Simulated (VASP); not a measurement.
# ZrBr in VASP: settings compared, part 2 of 3

VASP 6.6.1.

**3. Work function, PBE**

Input file INCAR:

```
SYSTEM = ZrBr
PREC = Accurate ; ENCUT = 520
EDIFF = 1E-6 ; ISMEAR = -1
SIGMA = 0.05 ; LREAL = .FALSE.
LASPH = .TRUE. ; NELM = 100
ALGO = Normal ; ISIF = 2
LWAVE = .FALSE. ; LCHARG = .TRUE.
LDIPOL = .TRUE. ; IDIPOL = 3
DIPOL = 0.5 0.5 0.500 ; GGA = PE
LELF = .TRUE. ; LVHAR = .TRUE.
LVACPOTAV = .TRUE.
```

Input file KPOINTS:

```
Automatic mesh
0
G
  7 7 1
  0 0 0
```

Input file POSCAR:

```
ZrBr
1.0
    3.5312090018      0.0000000000      0.0000000000
    1.7534724933      3.0650891063      0.0000000000
    0.0000000000      0.0000000000     30.7671903649
Br Zr
4 4
Direct
    0.6649616105      0.6649616105      0.2437661649
    0.6623509904      0.6623509904      0.4420692893
    0.1073991441      0.1073991441      0.5579307107
    0.1047885241      0.1047885241      0.7562338351
    0.3308623475      0.3308623475      0.3050050943
    0.9964502534      0.9964502534      0.3808303599
    0.7732998811      0.7732998811      0.6191696401
    0.4388877871      0.4388877871      0.6949949057
```

Potentials or basis: VASP PAW PBE potentials, release 64 (Br, Zr_sv).

Launch:

```sh
cat potpaw_PBE.64/Br/POTCAR potpaw_PBE.64/Zr_sv/POTCAR > POTCAR
mpirun -np 1 vasp_std > vasp.out
```

OUTCAR:

```text
SYSTEM = ZrBr
   PREC = Accurate
   ENCUT = 520
   EDIFF = 1E-6
   ISMEAR = -1
   LREAL = .FALSE.
   LASPH = .TRUE.
   NELM = 100
   ISIF = 2
   GGA = PE

 ion  position               nearest neighbor table
   1  0.665  0.665  0.244-   5 2.78   5 2.78   5 2.78
   2  0.662  0.662  0.442-   6 2.78   6 2.78   6 2.78
   3  0.107  0.107  0.558-   7 2.78   7 2.78   7 2.78
   4  0.105  0.105  0.756-   8 2.78   8 2.78   8 2.78
   5  0.331  0.331  0.305-   1 2.78   1 2.78   1 2.78   6 3.10   6 3.10   6 3.10
   6  0.996  0.996  0.381-   2 2.78   2 2.78   2 2.78   5 3.10   5 3.10   5 3.10
   7  0.773  0.773  0.619-   3 2.78   3 2.78   3 2.78   8 3.10   8 3.10   8 3.10
   8  0.439  0.439  0.695-   4 2.78   4 2.78   4 2.78   7 3.10   7 3.10   7 3.10

  LATTYP: Found a base centered orthorhombic cell.
 ALAT       =     3.5433202400
 B/A-ratio  =     1.7241526467
 C/A-ratio  =     8.6831526029

  Lattice vectors:

 A1 = (  -1.7534724933,  -3.0650891063,   0.0000000000)
 A2 = (   3.5312090018,   0.0000000000,   0.0000000000)
 A3 = (   0.0000000000,   0.0000000000,  30.7671903649)

Analysis of symmetry for initial positions (statically):
[... 190 lines left out ...]
      1     -47.0500      2.00000
      2     -47.0500      2.00000
      3     -46.9539      2.00000
      4     -46.9539      2.00000
      5     -25.3657      2.00000
      6     -25.3657      2.00000
[... 757 lines left out ...]
     44       4.9604      0.00000
     45       5.0243      0.00000

------------------------ aborting loop because EDIFF is reached ----------------------------------------

  FORCE on cell =-STRESS in cart. coord.  units (eV):
  Direction    XX          YY          ZZ          XY          YZ          ZX
  --------------------------------------------------------------------------------------
  -------------------------------------------------------------------------------------
  Total        0.2564640      0.1626594      1.1584916      0.0819857      0.0115288      0.0198773
  in kB        1.2339076      0.7825922      5.5737708      0.3944522      0.0554675      0.0956345
  external PRESSURE =       2.5300902 kB  Pullay stress =       0.0000000 kB

 VOLUME and BASIS-vectors are now :
 -----------------------------------------------------------------------------
  energy-cutoff  :      520.00
  volume of cell :      333.01
      direct lattice vectors                 reciprocal lattice vectors
     3.531209002  0.000000000  0.000000000     0.283189129 -0.162006496  0.000000000
     1.753472493  3.065089106  0.000000000     0.000000000  0.326254789  0.000000000
     0.000000000  0.000000000 30.767190365     0.000000000  0.000000000  0.032502155

 POSITION                                       TOTAL-FORCE (eV/Angst)
 -----------------------------------------------------------------------------------
      3.51411      2.03817      7.50000        -0.003543     -0.002055     -0.058300
      3.50031      2.03016     13.60123         0.006399      0.003711      0.001342
      0.56757      0.32919     17.16596        -0.006399     -0.003711     -0.001342
      0.55377      0.32119     23.26719         0.003543      0.002055      0.058300
      1.74850      1.01412      9.38415         0.000797      0.000462     -0.051339
      5.26592      3.05421     11.71708         0.000307      0.000178      0.044466
      4.08664      2.37023     19.05011        -0.000307     -0.000178     -0.044466
      2.31938      1.34523     21.38304        -0.000797     -0.000462      0.051339
 -----------------------------------------------------------------------------------
    total drift:                                0.000009      0.000005      0.000039

  FREE ENERGIE OF THE ION-ELECTRON SYSTEM (eV)
  ---------------------------------------------------
  free  energy   TOTEN  =       -48.7657564323 eV

  energy  without entropy=      -48.7517102996  energy(sigma->0) =      -48.75873337

 vacuum level on the upper side and lower side of the slab         6.183         6.183
```

OSZICAR:

```text
N       E                     dE             d eps       ncg     rms          rms(c)
DAV:   1     0.784369751958E+03    0.78437E+03   -0.36601E+04  1560   0.149E+03
DAV:   2     0.302346252201E+02   -0.75414E+03   -0.73987E+03  1812   0.401E+02
DAV:   3    -0.442668879476E+02   -0.74502E+02   -0.73467E+02  2099   0.101E+02
[... 16 lines left out ...]
DAV:  20    -0.487657436061E+02   -0.31297E-05   -0.11798E-07   968   0.119E-03    0.483E-04
DAV:  21    -0.487657498118E+02   -0.62057E-05   -0.33019E-07  1048   0.118E-03    0.487E-04
DAV:  22    -0.487657527905E+02   -0.29787E-05   -0.13461E-07  1008   0.923E-04    0.494E-04
DAV:  23    -0.487657557580E+02   -0.29675E-05   -0.90546E-08   984   0.866E-04    0.154E-04
DAV:  24    -0.487657564323E+02   -0.67429E-06   -0.39883E-08   960   0.521E-04
   1 F= -.48765756E+02 E0= -.48758733E+02  d E =-.140461E-01
```

stdout:

```text
POSCAR found type information on POSCAR BrZr
 POSCAR found :  2 types and       8 ions
 scaLAPACK will be used
 LDA part: xc-table for (Slater+PW92), standard interpolation
 POSCAR, INCAR and KPOINTS ok, starting setup
 FFT: planning ... GRIDC
 FFT: planning ... GRID_SOFT
 FFT: planning ... GRID
 WAVECAR not read
 entering main loop
 -----------------------------------------------------------------------------
|                                                                             |
|           W    W    AA    RRRRR   N    N  II  N    N   GGGG   !!!           |
|           W    W   A  A   R    R  NN   N  II  NN   N  G    G  !!!           |
|           W    W  A    A  R    R  N N  N  II  N N  N  G       !!!           |
|           W WW W  AAAAAA  RRRRR   N  N N  II  N  N N  G  GGG   !            |
|           WW  WW  A    A  R   R   N   NN  II  N   NN  G    G                |
|           W    W  A    A  R    R  N    N  II  N    N   GGGG   !!!           |
|                                                                             |
|     Did not find any points to average over, which means that no vacuum     |
|     field-free region was found. Please increase the size of  your cell     |
|     in the dimension of the dipole correction to obtain accurate            |
|     workfunction values.                                                    |
|                                                                             |
 -----------------------------------------------------------------------------
```

Run time: 6.5 min. Hardware: 1 thread of Intel Xeon Platinum 8488C (Sapphire Rapids), shared host; peak memory 0.58 GiB.

What came out:

- Free energy: -48.7658 eV
- Largest force: 0.058 eV/Å
- Band gap on the k mesh: none (metal or under the smearing width)
- Work function of the upper face: 3.53 eV
- Work function of the lower face: 3.53 eV

Forces on the atoms (eV/Å):
```
Br  -0.004 -0.002 -0.058
Br   0.006  0.004  0.001
Br  -0.006 -0.004 -0.001
Br   0.004  0.002  0.058
Zr   0.001  0.000 -0.051
Zr   0.000  0.000  0.044
Zr   0.000  0.000 -0.044
Zr  -0.001  0.000  0.051
```

**4. Work function, PBEsol**

INCAR, as its differences from that of step 3:

```diff
@@ -8,3 +8,3 @@
 LDIPOL = .TRUE. ; IDIPOL = 3
-DIPOL = 0.5 0.5 0.500 ; GGA = PE
+DIPOL = 0.5 0.5 0.500 ; GGA = PS
 LELF = .TRUE. ; LVHAR = .TRUE.
```

KPOINTS is that of step 3.

POSCAR is that of step 3.

Potentials or basis: VASP PAW PBE potentials, release 64 (Br, Zr_sv).

Launch:

```sh
cat potpaw_PBE.64/Br/POTCAR potpaw_PBE.64/Zr_sv/POTCAR > POTCAR
mpirun -np 1 vasp_std > vasp.out
```

OUTCAR:

```text
SYSTEM = ZrBr
   PREC = Accurate
   ENCUT = 520
   EDIFF = 1E-6
   ISMEAR = -1
   LREAL = .FALSE.
   LASPH = .TRUE.
   NELM = 100
   ISIF = 2
   GGA = PS

 ion  position               nearest neighbor table
   1  0.665  0.665  0.244-   5 2.78   5 2.78   5 2.78
   2  0.662  0.662  0.442-   6 2.78   6 2.78   6 2.78
   3  0.107  0.107  0.558-   7 2.78   7 2.78   7 2.78
   4  0.105  0.105  0.756-   8 2.78   8 2.78   8 2.78
   5  0.331  0.331  0.305-   1 2.78   1 2.78   1 2.78   6 3.10   6 3.10   6 3.10
   6  0.996  0.996  0.381-   2 2.78   2 2.78   2 2.78   5 3.10   5 3.10   5 3.10
   7  0.773  0.773  0.619-   3 2.78   3 2.78   3 2.78   8 3.10   8 3.10   8 3.10
   8  0.439  0.439  0.695-   4 2.78   4 2.78   4 2.78   7 3.10   7 3.10   7 3.10

  LATTYP: Found a base centered orthorhombic cell.
 ALAT       =     3.5433202400
 B/A-ratio  =     1.7241526467
 C/A-ratio  =     8.6831526029

  Lattice vectors:

 A1 = (  -1.7534724933,  -3.0650891063,   0.0000000000)
 A2 = (   3.5312090018,   0.0000000000,   0.0000000000)
 A3 = (   0.0000000000,   0.0000000000,  30.7671903649)

Analysis of symmetry for initial positions (statically):
=====================================================================
 Subroutine PRICEL returns:
 Original cell was already a primitive cell.

 Routine SETGRP: Setting up the symmetry group for a
 base centered orthorhombic supercell.

 Subroutine GETGRP returns: Found  4 space group operations
 (whereof  2 operations were pure point group operations)
 out of a pool of  8 trial point group operations.

The static configuration has the point symmetry C_1h.
 The point group associated with its full space group is C_2h.

Analysis of symmetry for dynamics (positions and initial velocities):
=====================================================================
 Subroutine PRICEL returns:
 Original cell was already a primitive cell.

 Routine SETGRP: Setting up the symmetry group for a
 base centered orthorhombic supercell.

[... 135 lines left out ...]
   AEXX    =    0.0000 exact exchange contribution
   IVDW    =     0    specifies the selected vdW correction
   LEPSILON=     F    determine dielectric tensor
   LRPA    =     F    only Hartree local field effects (RPA)
 non-spin polarized calculation
  energy-cutoff  :      520.00
  volume of cell :      333.01
 maximum number of plane-waves:      9083
 NGX is ok and might be reduce to    28
   NGX = 13   NGY = 13   NGZ =115

 number of electron      76.0000003 magnetization

 dipolmoment           0.000000      0.000000      0.000001 electrons x Angstroem

 Free energy of the ion-electron system (eV)
  ---------------------------------------------------
  ext. energy  EPLUGINS =         0.00000000
  ---------------------------------------------------
  free energy    TOTEN  =       -52.02057702 eV

  energy without entropy =      -52.00661605  energy(sigma->0) =      -52.01359654

 E-fermi :   2.5411     XC(G=0):  -6.3894

 val. band max:        2.1819229214   @ k =   0.1429   0.1429   0.0000
 cond. band min:       2.6189049195   @ k =   0.0000   0.0000   0.0000
 fundamental gap:      0.4369819981
 Fermi energy:         2.5411213508

 k-point     1 :       0.0000    0.0000    0.0000
  band No.  band energies     occupation
      1     -47.0222      2.00000
      2     -47.0222      2.00000
      3     -46.9249      2.00000
      4     -46.9249      2.00000
      5     -25.3711      2.00000
      6     -25.3711      2.00000
[... 757 lines left out ...]
     44       4.8635      0.00000
     45       4.9332      0.00000

------------------------ aborting loop because EDIFF is reached ----------------------------------------

  FORCE on cell =-STRESS in cart. coord.  units (eV):
  Direction    XX          YY          ZZ          XY          YZ          ZX
  --------------------------------------------------------------------------------------
  -------------------------------------------------------------------------------------
  Total       -3.7180093     -3.8316463     -2.5460106      0.0993194      0.0148305      0.0255701
  in kB      -17.8882021    -18.4349359    -12.2494455      0.4778484      0.0713531      0.1230235
  external PRESSURE =     -16.1908612 kB  Pullay stress =       0.0000000 kB

 VOLUME and BASIS-vectors are now :
 -----------------------------------------------------------------------------
  energy-cutoff  :      520.00
  volume of cell :      333.01
      direct lattice vectors                 reciprocal lattice vectors
     3.531209002  0.000000000  0.000000000     0.283189129 -0.162006496  0.000000000
     1.753472493  3.065089106  0.000000000     0.000000000  0.326254789  0.000000000
     0.000000000  0.000000000 30.767190365     0.000000000  0.000000000  0.032502155

 POSITION                                       TOTAL-FORCE (eV/Angst)
 -----------------------------------------------------------------------------------
      3.51411      2.03817      7.50000        -0.004249     -0.002464      0.266592
      3.50031      2.03016     13.60123         0.006622      0.003840     -0.269866
      0.56757      0.32919     17.16596        -0.006622     -0.003840      0.269866
      0.55377      0.32119     23.26719         0.004249      0.002464     -0.266592
      1.74850      1.01412      9.38415         0.001835      0.001064     -0.155090
      5.26592      3.05421     11.71708        -0.000761     -0.000441      0.152060
      4.08664      2.37023     19.05011         0.000761      0.000441     -0.152060
      2.31938      1.34523     21.38304        -0.001835     -0.001064      0.155090
 -----------------------------------------------------------------------------------
    total drift:                                0.000008      0.000005      0.000039

  FREE ENERGIE OF THE ION-ELECTRON SYSTEM (eV)
  ---------------------------------------------------
  free  energy   TOTEN  =       -52.0205770227 eV

  energy  without entropy=      -52.0066160529  energy(sigma->0) =      -52.01359654

 vacuum level on the upper side and lower side of the slab         6.139         6.139
```

Wall time 6.6 min (1 thread of Intel Xeon Platinum 8488C (Sapphire Rapids), shared host); peak memory 0.56 GiB.

What came out:

* Free energy: -52.0206 eV
* Largest force: 0.270 eV/Å
* Band gap on the k mesh: none (metal or under the smearing width)
* Work function of the upper face: 3.60 eV
* Work function of the lower face: 3.60 eV

Forces on the atoms (eV/Å):
```
Br  -0.004 -0.002  0.267
Br   0.007  0.004 -0.270
Br  -0.007 -0.004  0.270
Br   0.004  0.002 -0.267
Zr   0.002  0.001 -0.155
Zr  -0.001  0.000  0.152
Zr   0.001  0.000 -0.152
Zr  -0.002 -0.001  0.155
```

Levels at points of the mesh, in eV from the Fermi level:
```csv
k point,band 36,band 37,band 38,band 39,band 40,band 41
"(0.00, 0.00, 0.00)",-1.67,0.08,0.08,0.13,0.13,0.66
```

Caveat: the PAW data sets were made with another functional, which shifts forces and pressure a little.

(Continued in part 3 of 3.)
